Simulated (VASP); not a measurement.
# CSO (R3m) in VASP: a series of runs, part 2 of 2

VASP 6.6.1. The steps go on from the part before.

## (3) Relaxation of cell and atoms, rev-vdW-DF2, target pressure 2.7 GPa, at which the enthalpy is minimised

This run uses another cell than the first one, of 25.35 Å³/atom, 1.653 times its volume.

Input file INCAR:

```
SYSTEM = CSO
PREC = Accurate ; ENCUT = 600
EDIFF = 1E-6 ; ISMEAR = 0
SIGMA = 0.03 ; LREAL = .FALSE.
LASPH = .TRUE. ; NELM = 80
ALGO = Normal ; ISIF = 3
LWAVE = .FALSE. ; LCHARG = .FALSE.
GGA = MK ; LUSE_VDW = .TRUE.
AGGAC = 0.0 ; PARAM1 = 0.1234
PARAM2 = 0.711357 ; ZAB_VDW = -1.8867
IBRION = 2 ; NSW = 90
EDIFFG = -0.01 ; PSTRESS = 27.0
KPAR = 2
```

Input file KPOINTS:

```
regular mesh
0
G
  7 7 7
  0 0 0
```

Input file POSCAR:

```
CSO
1.0
    3.2939890256      1.9017854507      2.0235195782
   -3.2939890256      1.9017854507      2.0235195782
    0.0000000000     -3.8035709013      2.0235195782
C S O
1 1 1
Direct
    0.7977030000      0.7977030000      0.7977030000
    0.5410040000      0.5410040000      0.5410040000
    0.9914930000      0.9914930000      0.9914930000
```

Potentials or basis: VASP PAW PBE potentials, release 64 (C, S, O).

Command:

```console
cat potpaw_PBE.64/C/POTCAR potpaw_PBE.64/S/POTCAR potpaw_PBE.64/O/POTCAR > POTCAR
mpirun -np 2 vasp_std > vasp.out
```

OUTCAR:

```text
SYSTEM = CSO
   PREC = Accurate
   ENCUT = 600
   EDIFF = 1E-6
   ISMEAR = 0
   LREAL = .FALSE.
   LASPH = .TRUE.
   NELM = 80
   ISIF = 3
   GGA = MK
   IBRION = 2
   NSW = 90
   EDIFFG = -0.01
   PSTRESS = 27.0

 ion  position               nearest neighbor table
   1  0.798  0.798  0.798-   3 1.18   2 1.56
   2  0.541  0.541  0.541-   1 1.56
   3  0.991  0.991  0.991-   1 1.18

  LATTYP: Found a trigonal (rhomboedric) cell.
 ALAT       =     4.3083387848
 COS(alpha) =    -0.1691079086

  Lattice vectors:

 A1 = (   3.2939890256,   1.9017854507,   2.0235195782)
 A2 = (  -3.2939890256,   1.9017854507,   2.0235195782)
 A3 = (   0.0000000000,  -3.8035709013,   2.0235195782)

Analysis of symmetry for initial positions (statically):
=====================================================================
 Subroutine PRICEL returns:
 Original cell was already a primitive cell.

 Routine SETGRP: Setting up the symmetry group for a
 trigonal (rhombohedral) supercell.

 Subroutine GETGRP returns: Found  6 space group operations
 (whereof  6 operations were pure point group operations)
 out of a pool of 12 trial point group operations.

The static configuration has the point symmetry C_3v.

Analysis of symmetry for dynamics (positions and initial velocities):
=====================================================================
 Subroutine PRICEL returns:
[... 292 lines left out ...]
  band No.  band energies     occupation
      1     -21.3217      2.00000
      2     -14.2100      2.00000
      3      -6.9864      2.00000
      4      -4.1231      2.00000
      5      -4.1231      2.00000
      6      -3.9987      2.00000
      7      -0.6265      2.00000
      8      -0.6265      2.00000
      9       4.2459      0.00000
     10       4.2459      0.00000
     11       6.1568      0.00000
     12       9.4369      0.00000
[... 333 lines left out ...]
      1     -21.2429      2.00000
      2     -14.0474      2.00000
      3      -6.8753      2.00000
      4      -5.3053      2.00000
      5      -4.6103      2.00000
      6      -4.3478      2.00000
      7      -0.4926      2.00000
      8      -0.4018      2.00000
      9       4.4637      0.00000
     10       5.0008      0.00000
     11       7.6382      0.00000
     12       9.6635      0.00000

 [... further k-points ...]

[... ionic steps 4 to 44 ...]

--------------------------------------- Ionic step       45  -------------------------------------------

 number of electron      15.9999999 magnetization

------------------------ aborting loop because EDIFF is reached ----------------------------------------
[... 77 lines left out ...]
--------------------------------------- Ionic step       47  -------------------------------------------

 number of electron      15.9999999 magnetization

 Free energy of the ion-electron system (eV)
  ---------------------------------------------------
  ext. energy  EPLUGINS =         0.00000000
  ---------------------------------------------------
  free energy    TOTEN  =       -15.99903012 eV

  energy without entropy =      -15.99903012  energy(sigma->0) =      -15.99903012

 E-fermi :   0.1230     XC(G=0):  -8.8015

 val. band max:       -0.0223556026   @ k =   0.4286   0.0000   0.0000
 cond. band min:       4.1342670804   @ k =   0.0000   0.0000   0.0000
 fundamental gap:      4.1566226830
 Fermi energy:         0.1230199931

 k-point     1 :       0.0000    0.0000    0.0000
  band No.  band energies     occupation
      1     -21.5589      2.00000
      2     -13.8122      2.00000
      3      -7.0919      2.00000
      4      -4.2302      2.00000
      5      -4.2302      2.00000
      6      -3.9606      2.00000
      7      -0.4105      2.00000
      8      -0.4105      2.00000
      9       4.1343      0.00000
     10       4.1343      0.00000
     11       6.0400      0.00000
     12       9.1684      0.00000
[... 381 lines left out ...]
  enthalpy is  TOTEN    =       -15.1490750946 eV   P V=        0.8499550286

Total vdW correction in eV:      2.8341787

 reached required accuracy - stopping structural energy minimisation
```

OSZICAR:

```text
N       E                     dE             d eps       ncg     rms          rms(c)
DAV:   1     0.908431742207E+02    0.90843E+02   -0.72956E+03  1056   0.123E+03
DAV:   2    -0.991345039099E+01   -0.10076E+03   -0.95117E+02  1548   0.237E+02
[... 308 lines left out ...]
DAV:   1    -0.159990191237E+02   -0.32179E-04   -0.65482E-05  1056   0.751E-02    0.666E-03
DAV:   2    -0.159990186757E+02    0.44804E-06   -0.11294E-06   764   0.115E-02
  46 F= -.15149074E+02 E0= -.15149074E+02  d E =-.107558E-04
       N       E                     dE             d eps       ncg     rms          rms(c)
DAV:   1    -0.159990303217E+02   -0.11198E-04   -0.11474E-05  1056   0.310E-02    0.755E-03
DAV:   2    -0.159990301232E+02    0.19855E-06   -0.44565E-07   532   0.737E-03
  47 F= -.15149075E+02 E0= -.15149075E+02  d E =-.940039E-06
```

Wall time 18 min (2 MPI ranks of AMD EPYC 9R45 (Zen 5), shared host); peak memory 0.47 GiB.

Results:

* Free energy: -15.9990 eV
* Relaxed volume: 16.81 Å³/atom
* Relaxed cell: a = 3.726 Å, b = 3.726 Å, c = 3.726 Å, α = 97.08°, β = 97.08°, γ = 97.08°
* Space group after relaxing (to 0.05 Å): R3m (No. 160)
* Energy change on relaxing (the enthalpy is what falls): +9.3 meV/atom
* Ionic steps: 47
* Pressure after relaxing: 2.7 GPa
* Largest force after relaxing: 0.007 eV/Å
* Band gap on the k mesh: 4.16 eV, indirect (least direct gap 4.28 eV)

Forces on the atoms (eV/Å):
```
C    0.000  0.000  0.007
S    0.000  0.000 -0.006
O    0.000  0.000  0.000
```

The path:
```tsv
step	energy change (eV)	largest force (eV/Å)	pressure (GPa)	volume (Å³)
1	0.0000	0.1420	-0.65	76.06
3	0.0195	2.3109	2.45	72.69
5	0.0067	1.7788	2.81	69.10
7	0.1173	4.0857	6.93	54.33
9	0.0947	3.0570	6.23	50.44
11	0.1215	2.3326	6.12	47.55
13	0.0454	0.6317	4.56	49.69
15	0.0339	0.3400	3.48	50.14
17	0.0305	0.0318	2.75	50.29
19	0.0302	0.0274	2.74	50.31
21	0.0297	0.0880	2.72	50.33
23	0.0293	0.0853	2.68	50.36
25	0.0279	0.0731	2.55	50.44
27	0.0276	0.0232	2.69	50.44
29	0.0276	0.0287	2.71	50.45
31	0.0276	0.0343	2.75	50.45
33	0.0276	0.0256	2.72	50.45
35	0.0274	0.0176	2.66	50.46
37	0.0275	0.0060	2.67	50.45
39	0.0275	0.0234	2.64	50.45
41	0.0276	0.0182	2.67	50.45
43	0.0278	0.0133	2.71	50.44
45	0.0278	0.0143	2.72	50.43
47	0.0278	0.0066	2.71	50.44
```

Final structure:
```cif
data_structure
_symmetry_space_group_name_H-M 'P 1'
_symmetry_Int_Tables_number 1
_cell_length_a 3.7260
_cell_length_b 3.7260
_cell_length_c 3.7260
_cell_angle_alpha 97.080
_cell_angle_beta 97.080
_cell_angle_gamma 97.080
_cell_volume 50.44
loop_
_atom_site_label
_atom_site_type_symbol
_atom_site_fract_x
_atom_site_fract_y
_atom_site_fract_z
_atom_site_occupancy
C1 C 0.79917 0.79917 0.79917 1
S1 S 0.52193 0.52193 0.52193 1
O1 O 0.00910 0.00910 0.00910 1
```

Levels at points of the mesh, in eV from the valence-band top:
| k point | band 6 | band 7 | band 8 | band 9 | band 10 | band 11 |
| --- | --- | --- | --- | --- | --- | --- |
| (0.00, 0.00, 0.00) | -3.94 | -0.39 | -0.39 | 4.16 | 4.16 | 6.06 |

Caveat: the cell is relaxed towards a set pressure, so the enthalpy falls and the energy may rise; the standard files for N, O and F lose accuracy on very short bonds; the volume moved by over 15 % at a fixed basis, so the end points are rough; the PAW data sets were made with another functional, which shifts forces and pressure a little; an odd mesh through Γ misses points on the zone boundary, where band edges often lie.

## (4) Relaxation of cell and atoms, rev-vdW-DF2, target pressure 2.7 GPa, at which the enthalpy is minimised

This run uses another cell than the first one, of 16.81 Å³/atom, 1.096 times its volume.

Edit INCAR of step 3 so:

```diff
@@ -2,3 +2,3 @@
 PREC = Accurate ; ENCUT = 600
-EDIFF = 1E-6 ; ISMEAR = 0
+EDIFF = 1E-7 ; ISMEAR = 0
 SIGMA = 0.03 ; LREAL = .FALSE.
@@ -11,3 +11,3 @@
 IBRION = 2 ; NSW = 90
-EDIFFG = -0.01 ; PSTRESS = 27.0
+EDIFFG = -0.005 ; PSTRESS = 27.0
 KPAR = 2
```

KPOINTS is that of step 3.

Input file POSCAR:

```
CSO                                     
1.0
    2.7923164314      1.6121446434      1.8673377585
   -2.7923164314      1.6121446434      1.8673377585
    0.0000000000     -3.2242892867      1.8673377585
  C               S               O             
     1     1     1
Direct
     0.7991697233003963    0.7991697233003963    0.7991697233003981
     0.5219258329774605    0.5219258329774605    0.5219258329774625
     0.0091044437221410    0.0091044437221410    0.0091044437221374
```

Command:

```console
cat potpaw_PBE.64/C/POTCAR potpaw_PBE.64/S/POTCAR potpaw_PBE.64/O/POTCAR > POTCAR
mpirun -np 2 vasp_std > vasp.out
```

Run time: 3.6 min. Hardware: 2 MPI ranks of AMD EPYC 9R45 (Zen 5), shared host; peak memory 0.34 GiB.

Results (log left out):

```yaml
Free_energy: -15.9701 eV
Relaxed_volume: 16.74 Å³/atom
Relaxed_cell: a = 3.721 Å, b = 3.721 Å, c = 3.721 Å, α = 97.03°, β = 97.03°, γ = 97.03°
Space_group_after_relaxing_to_0.05_Å: R3m (No. 160)
Energy_change_on_relaxing_the_enthalpy_is_what_falls: +1.1 meV/atom
Ionic_steps: 17
Pressure_after_relaxing: 2.7 GPa
Largest_force_after_relaxing: 0.004 eV/Å
Band_gap_on_the_k_mesh: 4.14 eV, indirect (least direct gap 4.26 eV)
```

Forces on the atoms (eV/Å):
```
C    0.000  0.000  0.002
S    0.000  0.000  0.002
O    0.000  0.000 -0.004
```

The path:
```tsv
step	energy change (eV)	largest force (eV/Å)	pressure (GPa)	volume (Å³)
1	0.0000	0.0175	2.66	50.44
2	0.0005	0.0813	2.42	50.41
3	0.0001	0.0110	2.60	50.43
4	0.0010	0.0450	2.65	50.38
5	0.0012	0.0561	2.66	50.36
6	0.0014	0.0543	2.66	50.35
7	0.0019	0.0491	2.67	50.32
8	0.0031	0.0384	2.70	50.25
9	0.0055	0.0160	2.75	50.11
10	0.0037	0.0319	2.72	50.21
11	0.0036	0.0331	2.71	50.22
12	0.0034	0.0103	2.70	50.23
13	0.0034	0.0061	2.70	50.23
14	0.0033	0.0084	2.69	50.23
15	0.0034	0.0066	2.69	50.23
16	0.0034	0.0058	2.69	50.23
17	0.0034	0.0040	2.70	50.23
```

Final structure:
```
C S O
1.0
     2.78716    1.60917    1.86672
    -2.78716    1.60917    1.86672
     0.00000   -3.21833    1.86672
C S O
1 1 1
Cartesian
  0.0000 0.0000 4.4756
  0.0000 0.0000 2.9222
  0.0000 0.0000 0.0516
```

Levels at points of the mesh, in eV from the valence-band top:
```csv
k point,band 5,band 6,band 7,band 8,band 9,band 10,band 11,band 12
"(0.00, 0.00, 0.00)",-4.21,-3.94,-0.39,-0.39,4.14,4.14,6.07,9.20
```

Caveat: the cell is relaxed towards a set pressure, so the enthalpy falls and the energy may rise; the standard files for N, O and F lose accuracy on very short bonds; the PAW data sets were made with another functional, which shifts forces and pressure a little; an odd mesh through Γ misses points on the zone boundary, where band edges often lie.
